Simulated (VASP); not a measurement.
# Band-edge properties of MgO

Wanted: where the band edges of MgO lie, how heavy the carriers are and how strain moves the gap. The start is a computed cell from the Materials Project.

Main program and level: VASP 6.6.1; PBEsol; plane waves and PAW (Mg, O), in the first sound run; inputs show where later runs differ.

**1. The structure**

It takes space group P-6m2 (No. 187, hexagonal). Conventional cell: a = 2.938 Å, b = 2.938 Å, c = 2.680 Å, α = 90.00°, β = 90.00°, γ = 120.00°. Mg has 6 O at 2.16 Å nearest. Nearest to O lie 6 Mg at 2.16 Å. Farther neighbours and most contacts between anions are not listed.

**2. Relaxation of the atoms**

The cell is kept as given; the atoms are relaxed first, so that no residual force shifts the band edges.

File INCAR:

```
SYSTEM = MgO
PREC = Accurate
ENCUT = 520
EDIFF = 1E-06
NELM = 100
ISMEAR = 0
SIGMA = 0.02
LREAL = .FALSE.
ALGO = Normal
GGA = PS
NBANDS = 10
LORBIT = 11
LWAVE = .FALSE.
LCHARG = .FALSE.
KPAR = 4
IBRION = 2
NSW = 40
ISIF = 2
EDIFFG = -0.005
```

File POSCAR:

```
MgO
1.0
    2.9380209520      0.0000000000      0.0000000000
   -1.4690104760      2.5444007810      0.0000000000
    0.0000000000      0.0000000000      2.6796800000
Mg O
1 1
Direct
    0.0000000000      0.0000000000      0.0000000000
    0.3333333330      0.6666666670      0.5000000000
```

File KPOINTS:

```
Automatic mesh
0
Gamma
10 10 10
0 0 0
```

PAW data sets: Mg and O (PBE family, release 64).

Started as:

```console
mpirun -np 4 vasp_std
```

What it wrote:

```text
[banner, memory and clock lines left out]
running    4 mpi-ranks, on    1 nodes
 distrk:  each k-point on    1 cores,    4 groups
 distr:  one band on    1 cores,    1 groups

 POSCAR found type information on POSCAR MgO
 POSCAR found :  2 types and       2 ions
|                                                                             |
|               ----> ADVICE to this user running VASP <----                  |
|                                                                             |
|     You enforced a specific xc type in the INCAR file but a different       |
|     [... a line on the potential file left out ...]
|     I HOPE YOU KNOW WHAT YOU ARE DOING!                                     |
|                                                                             |

 LDA part: xc-table for (Slater+PW92), standard interpolation
 POSCAR, INCAR and KPOINTS ok, starting setup
 FFT: planning ... GRIDC
 FFT: planning ... GRID_SOFT
 FFT: planning ... GRID
 WAVECAR not read
 entering main loop
       N       E                     dE             d eps       ncg     rms          rms(c)
DAV:   1     0.146542740004E+02    0.14654E+02   -0.45520E+03  1888   0.703E+02
DAV:   2    -0.127764557348E+02   -0.27431E+02   -0.26540E+02  1916   0.138E+02
DAV:   3    -0.133808038941E+02   -0.60435E+00   -0.60397E+00  2004   0.194E+01
DAV:   4    -0.133822728056E+02   -0.14689E-02   -0.14689E-02  1874   0.110E+00
DAV:   5    -0.133822777126E+02   -0.49070E-05   -0.49070E-05  1960   0.624E-02    0.682E+00
DAV:   6    -0.118831212822E+02    0.14992E+01   -0.89390E+00  1724   0.171E+01    0.237E+00
DAV:   7    -0.118413654210E+02    0.41756E-01   -0.86074E-02  1800   0.259E+00    0.135E+00
DAV:   8    -0.118170256948E+02    0.24340E-01   -0.37199E-02  1718   0.219E+00    0.250E-01
DAV:   9    -0.118167786121E+02    0.24708E-03   -0.21910E-04  2022   0.117E-01    0.195E-01
DAV:  10    -0.118165871201E+02    0.19149E-03   -0.89783E-04  1786   0.246E-01    0.132E-02
DAV:  11    -0.118165872395E+02   -0.11936E-06   -0.11772E-05  1846   0.240E-02    0.580E-03
DAV:  12    -0.118165882073E+02   -0.96785E-06   -0.51251E-07   992   0.651E-03
   1 F= -.11816588E+02 E0= -.11816588E+02  d E =-.118166E+02
 curvature:   0.00 expect dE= 0.000E+00 dE for cont linesearch  0.000E+00
 trial: gam= 0.00000 g(F)=  0.518E-46 g(S)=  0.000E+00 ort = 0.000E+00 (trialstep = 0.100E+01)
 search vector abs. value=  0.100E-09
 reached required accuracy - stopping structural energy minimisation
```

Elapsed: 2.2 s, on 4 MPI ranks of Intel Xeon 6975P-C (Granite Rapids), shared host; peak memory 0.57 GiB; 6.3 s of CPU time.

Lines that name or quote the potential files are left out of all logs, and their timing lines are given in words.

From OUTCAR (step 2):

```text
ion  position               nearest neighbor table
   1  0.000  0.000  0.000-   2 2.16   2 2.16   2 2.16   2 2.16   2 2.16   2 2.16
   2  0.333  0.667  0.500-   1 2.16   1 2.16   1 2.16   1 2.16   1 2.16   1 2.16

  LATTYP: Found a hexagonal cell.
 ALAT       =     2.9380209520
 C/A-ratio  =     0.9120697380

 Subroutine GETGRP returns: Found 12 space group operations
 (whereof 12 operations were pure point group operations)

The static configuration has the point symmetry D_3h.

 Found     84 irreducible k-points:

   k-points           NKPTS =     84   k-points in BZ     NKDIM =     84   number of bands    NBANDS=     10

   dimension x,y,z NGX =    24 NGY =   24 NGZ =   20
   dimension x,y,z NGXF=    48 NGYF=   48 NGZF=   40

   ENCUT  =  520.0 eV  38.22 Ry    6.18 a.u.   5.46  5.46  4.98*2*pi/ulx,y,z

   NELECT =       8.0000    total number of electrons

 k-points in reciprocal lattice and weights: Automatic mesh
   0.00000000  0.00000000  0.00000000       0.001
   0.10000000  0.00000000  0.00000000       0.006
   0.20000000  0.00000000  0.00000000       0.006
   0.30000000  0.00000000  0.00000000       0.006
   0.40000000  0.00000000  0.00000000       0.006
   0.50000000  0.00000000  0.00000000       0.003
   0.10000000  0.10000000  0.00000000       0.006
   0.20000000  0.10000000  0.00000000       0.012
   0.30000000  0.10000000  0.00000000       0.012
[...]
0.40000000  0.20000000  0.50000000       0.006
   0.30000000  0.30000000  0.50000000       0.006

 average (electrostatic) potential at core
       1 -35.6008       2 -69.8175

 E-fermi :   3.2811

 k-point     1 :       0.0000    0.0000    0.0000
  band No.  band energies     occupation
      1     -14.1885      2.00000
      2       2.5763      2.00000
      3       2.5763      2.00000
      4       2.7783      2.00000
      5       6.1046      0.00000
      6      14.8767      0.00000
      7      18.6326      0.00000
      8      18.6326      0.00000
      9      22.8344      0.00000
    ...

 k-point     2 :       0.1000    0.0000    0.0000
  band No.  band energies     occupation
      1     -14.0997      2.00000
      2       1.9006      2.00000
      3       2.5008      2.00000
      4       2.8105      2.00000
      5       6.7429      0.00000
      6      14.8956      0.00000
      7      17.6468      0.00000
      8      18.8916      0.00000
      9      23.7709      0.00000
    ...

 k-point     3 :       0.2000    0.0000    0.0000
  band No.  band energies     occupation
      1     -13.8567      2.00000
      2       0.6279      2.00000
      3       2.3106      2.00000
      4       2.8966      2.00000
      5       7.9113      0.00000
      6      14.4675      0.00000
      7      16.8722      0.00000
      8      19.5397      0.00000
      9      23.2963      0.00000
    ...

  Total       -0.5324444     -0.5324444     -0.5661853      0.0000000      0.0000000      0.0000000
  in kB      -42.5854748    -42.5854748    -45.2841095      0.0000000      0.0000000      0.0000000
  external PRESSURE =     -43.4850197 kB  Pullay stress =       0.0000000 kB

  energy-cutoff  :      520.00
  volume of cell :       20.03
      direct lattice vectors                 reciprocal lattice vectors
     2.938020952  0.000000000  0.000000000     0.340365170  0.196509922  0.000000000
    -1.469010476  2.544400781  0.000000000     0.000000000  0.393019845  0.000000000
     0.000000000  0.000000000  2.679680000     0.000000000  0.000000000  0.373178887

 POSITION                                       TOTAL-FORCE (eV/Angst)
 -----------------------------------------------------------------------------------
      0.00000      0.00000      0.00000        -0.000000      0.000000      0.000000
     -0.00000      1.69627      1.33984         0.000000     -0.000000      0.000000
 -----------------------------------------------------------------------------------
    total drift:                                0.000002     -0.000001     -0.000000

  FREE ENERGIE OF THE ION-ELECTRON SYSTEM (eV)
  ---------------------------------------------------
  free  energy   TOTEN  =       -11.8165882073 eV

  energy  without entropy=      -11.8165882073  energy(sigma->0) =      -11.81658821

 reached required accuracy - stopping structural energy minimisation

 total charge
# of ion       s       p       d       tot
------------------------------------------
    1        0.149   0.165   0.067   0.380
    2        1.543   3.494   0.000   5.037
--------------------------------------------------
tot          1.691   3.659   0.067   5.417

[... 3 further parts left out ...]
```

The gap is read on the k-mesh alone, so it is an upper bound where the band edges lie off the mesh. The PAW data sets were made with PBE, which is usual practice but a small mismatch for other functionals. The run keeps the 12 symmetry operations of its start, so it cannot find a distortion of lower symmetry.

The forces vanish from the start, and no atom moves.

Numbers from this step:

```
electronic steps               : 12
electrons                      : 8
bands                          : 10
irreducible k points           : 84
symmetry operations            : 12
free energy (TOTEN)            : -11.82 eV
Fermi energy                   : 3.281 eV
pressure                       : -4.349 GPa
metallic                       : no
valence top at k               : 0.3, 0.3, 0
conduction bottom at k         : 0, 0, 0
least direct gap at k          : 0, 0, 0
gap on the k-mesh              : 2.927 eV
least direct gap on the k-mesh : 3.326 eV
```

**3. Bands on a dense mesh**

A dense even mesh and a path are solved together, since either alone can miss a band edge.

Changes to INCAR since step 2:

```diff
@@ -10,3 +10,3 @@
 GGA = PS
-NBANDS = 10
+NBANDS = 16
 LORBIT = 11
@@ -15,5 +15,2 @@
 KPAR = 4
-IBRION = 2
-NSW = 40
 ISIF = 2
-EDIFFG = -0.005
```

POSCAR is that of step 2.

File KPOINTS:

```
Automatic mesh
0
Gamma
16 16 14
0 0 0
```

File KPOINTS_OPT:

```
Line mode
24
Line-mode
Reciprocal
  0.00000000   0.00000000   0.00000000 GAMMA
  0.50000000   0.00000000   0.00000000 M

  0.50000000   0.00000000   0.00000000 M
  0.33333333   0.33333333   0.00000000 K

  0.33333333   0.33333333   0.00000000 K
  0.00000000   0.00000000   0.00000000 GAMMA

  0.00000000   0.00000000   0.00000000 GAMMA
  0.00000000   0.00000000   0.50000000 A

  0.00000000   0.00000000   0.50000000 A
  0.50000000   0.00000000   0.50000000 L

  0.50000000   0.00000000   0.50000000 L
  0.33333333   0.33333333   0.50000000 H

  0.33333333   0.33333333   0.50000000 H
  0.00000000   0.00000000   0.50000000 A

  0.50000000   0.00000000   0.50000000 L
  0.50000000   0.00000000   0.00000000 M

  0.33333333   0.33333333   0.00000000 K
  0.33333333   0.33333333   0.50000000 H
```

Started as:

```console
mpirun -np 4 vasp_std
```

What it wrote:

```text
[banner, memory and clock lines left out]
running    4 mpi-ranks, on    1 nodes
 distrk:  each k-point on    1 cores,    4 groups
 distr:  one band on    1 cores,    1 groups

 POSCAR found type information on POSCAR MgO
 POSCAR found :  2 types and       2 ions
 [... a notice as in an earlier step ...]

 LDA part: xc-table for (Slater+PW92), standard interpolation
 POSCAR, INCAR and KPOINTS ok, starting setup
 FFT: planning ... GRIDC
 FFT: planning ... GRID_SOFT
 FFT: planning ... GRID
 WAVECAR not read
 entering main loop
       N       E                     dE             d eps       ncg     rms          rms(c)
DAV:   1     0.161706003245E+02    0.16171E+02   -0.41632E+03  8480   0.439E+02
DAV:   2    -0.127952204777E+02   -0.28966E+02   -0.28225E+02 10360   0.114E+02
DAV:   3    -0.133808981065E+02   -0.58568E+00   -0.58545E+00  9384   0.131E+01
DAV:   4    -0.133822839953E+02   -0.13859E-02   -0.13859E-02 10272   0.711E-01
DAV:   5    -0.133822883103E+02   -0.43150E-05   -0.43150E-05  9440   0.375E-02    0.682E+00
DAV:   6    -0.118816813495E+02    0.15006E+01   -0.76840E+00  8864   0.107E+01    0.232E+00
DAV:   7    -0.118420740889E+02    0.39607E-01   -0.77680E-02  9608   0.168E+00    0.138E+00
DAV:   8    -0.118176538801E+02    0.24420E-01   -0.43007E-02  9192   0.151E+00    0.343E-01
DAV:   9    -0.118168278647E+02    0.82602E-03   -0.95767E-04  9648   0.161E-01    0.195E-01
DAV:  10    -0.118166123810E+02    0.21548E-03   -0.61738E-04  9416   0.151E-01    0.131E-02
DAV:  11    -0.118166130818E+02   -0.70078E-06   -0.18048E-05  9672   0.189E-02    0.333E-03
DAV:  12    -0.118166140444E+02   -0.96261E-06   -0.40433E-07  6536   0.384E-03
   1 F= -.11816614E+02 E0= -.11816614E+02  d E =-.400596E-27
 Start KPOINTS_OPT (optional k-point list driver)
k-point batch [1-216\216]
       N       E                     dE             ncg
DAV:   1     0.213325557001E+04   -0.64411E+05     7576
DAV:   2    -0.385450228382E+04   -0.59878E+04     9296
DAV:   3    -0.398790943769E+04   -0.13341E+03     8360
DAV:   4    -0.398822370543E+04   -0.31427E+00     9232
DAV:   5    -0.398822471347E+04   -0.10080E-02     8272
DAV:   6    -0.398822471745E+04   -0.39786E-05     8680
DAV:   7    -0.398822471752E+04   -0.67729E-07     6488
```

The job ended after 9.2 s (4 MPI ranks; peak memory 0.92 GiB).

OUTCAR, selected parts (step 3):

```text
The static configuration has the point symmetry D_3h.

 Found    240 irreducible k-points:

   k-points           NKPTS =    240   k-points in BZ     NKDIM =    240   number of bands    NBANDS=     16

   NELECT =       8.0000    total number of electrons

 E-fermi :   3.3262

 k-point     1 :       0.0000    0.0000    0.0000
  band No.  band energies     occupation
      1     -14.1885      2.00000
      2       2.5764      2.00000
      3       2.5764      2.00000
      4       2.7783      2.00000
      5       6.1046      0.00000
      6      14.8767      0.00000
      7      18.6326      0.00000
      8      18.6326      0.00000
      9      22.8344      0.00000
    ...

 k-point     2 :       0.0625    0.0000    0.0000
  band No.  band energies     occupation
      1     -14.1534      2.00000
      2       2.2830      2.00000
      3       2.5461      2.00000
      4       2.7911      2.00000
      5       6.3832      0.00000
      6      14.8957      0.00000
      7      18.1477      0.00000
      8      18.7364      0.00000
      9      23.4511      0.00000
    ...

  Total       -0.5336853     -0.5336853     -0.5675439      0.0000000      0.0000000      0.0000000
  in kB      -42.6847270    -42.6847270    -45.3927688      0.0000000      0.0000000      0.0000000
  external PRESSURE =     -43.5874076 kB  Pullay stress =       0.0000000 kB

 POSITION                                       TOTAL-FORCE (eV/Angst)
 -----------------------------------------------------------------------------------
      0.00000      0.00000      0.00000         0.000000      0.000000      0.000000
     -0.00000      1.69627      1.33984        -0.000000     -0.000000      0.000000
 -----------------------------------------------------------------------------------
    total drift:                                0.000002     -0.000001     -0.000000

  FREE ENERGIE OF THE ION-ELECTRON SYSTEM (eV)
  ---------------------------------------------------
  free  energy   TOTEN  =       -11.8166140444 eV

  energy  without entropy=      -11.8166140444  energy(sigma->0) =      -11.81661404

[... 7 parts as in an earlier step ...]

[... 6 further parts left out ...]
```

Numbers from this step:

```
bands                             : 16
irreducible k points              : 240
Fermi energy                      : 3.326 eV
pressure                          : -4.359 GPa
least gap on mesh and path        : 2.920 eV
least direct gap on mesh and path : 3.326 eV
valence top at k                  : 0.3333, 0.3333, 0
```

The electronic bands at the labelled points (eV, zero at the valence-band top; v1 is the highest filled band, c1 the lowest empty one):

```
          point     v3     v2     v1    c1     c2
              Γ  -0.61  -0.61  -0.41  2.92  11.69
0.52 of the way  -3.32  -1.01  -0.22  5.40  10.78
              M  -4.94  -1.33  -0.05  6.46  10.47
0.52 of the way  -4.59  -2.35  -0.02  7.51  10.56
              K  -3.73  -3.73   0.00  8.34  11.21
0.52 of the way  -3.34  -1.34  -0.20  5.74  10.73
              Γ  -0.61  -0.61  -0.41  2.92  11.69
0.48 of the way  -3.22  -0.38  -0.38  5.09  11.58
              A  -5.41  -0.09  -0.09  8.15   8.93
0.48 of the way  -4.72  -1.82  -0.46  7.43  10.21
              L  -3.75  -3.39  -0.83  5.69  11.27
0.48 of the way  -3.67  -3.18  -1.43  5.92  11.83
              H  -3.55  -2.53  -2.50  6.20  10.44
0.52 of the way  -4.53  -2.05  -0.74  7.14  10.83
              A  -5.41  -0.09  -0.09  8.15   8.93
      jump to L  -3.75  -3.39  -0.83  5.69  11.27
0.48 of the way  -4.21  -2.23  -1.07  6.82   9.93
              M  -4.94  -1.33  -0.05  6.46  10.47
      jump to K  -3.73  -3.73   0.00  8.34  11.21
0.48 of the way  -3.22  -3.21  -1.84  7.55  11.24
              H  -3.55  -2.53  -2.50  6.20  10.44
```

Of the projections kept (Mg, O), the largest for each band there; the rest of the weight can lie on other orbitals:

```
point      v3      v2      v1       c1       c2
    Γ  O 0.97  O 0.97  O 0.96  Mg 0.51  Mg 0.99
    M  O 0.79  O 0.95  O 0.98  Mg 0.64   O 0.61
    K  O 0.80  O 0.88  O 0.98   O 0.74   O 0.55
    Γ  O 0.97  O 0.97  O 0.96  Mg 0.51  Mg 0.99
    A  O 0.76  O 0.99  O 0.99  Mg 0.54   O 0.70
    L  O 0.88  O 0.89  O 0.97  Mg 0.97  Mg 0.78
```

The electronic bands as a text plot (rows in eV, shown from -5.4 to 8.6 only):

```
    8.3 |          ++             ++              ++       +
    7.8 |         +  +           +  +            +          ++
    7.2 |        +    +         +    +          +             +
    6.6 |     +++                     +        +      +++++    +
    6.0 |    +         +       +       + ++++++      +          +
    5.4 |   +                           +           +
    4.8 |  +            +     +
    4.3 |                +   +
    3.7 | +                 +
    3.1 |+                ++
    2.5 |
    1.9 |
    1.3 |
    0.7 |
    0.2 |     *********          **                *      *
   -0.4 |*****         ********** *****          ***     * *
   -1.0 |* ****         *** *      *   ***     **   ******  *
   -1.6 | *    **      * *          *     *   *  *        *  *
   -2.2 |        *   **      *       *     * *  *      *
   -2.8 |  *      *     *             *    *****      *       ***
   -3.4 |   *      **  *      *        *******      **      ** **
   -3.9 |    *     ****               *****   **    * *    *
   -4.5 |     *  **            *     *          *      **
   -5.1 |      **               *****            ***     **
         Γ     M   K       Γ     A      L   H      A|L   M|K    H
```

At this level the gap is 2.92 eV. At -4.4 GPa the cell is away from the equilibrium volume of this level: left free, it would shrink.

(Continued in part 2 of 7.)

[Lines on the potential files, build, host, timing and source positions are cut from VASP's logs without a mark.]

[Logs are printed without paths, hosts, clocks, repeated set-up lines and the standing remarks that a program may print on its own settings, such as how far it seeks lower states.]

[Hosts, paths, dates, database ids (printed as entryN), source tags and the programs' standing remarks are cut or masked in the printed files.]

[In band tables of VASP the shares of atoms and orbitals are scaled to a sum of 1 inside the atoms' spheres.]
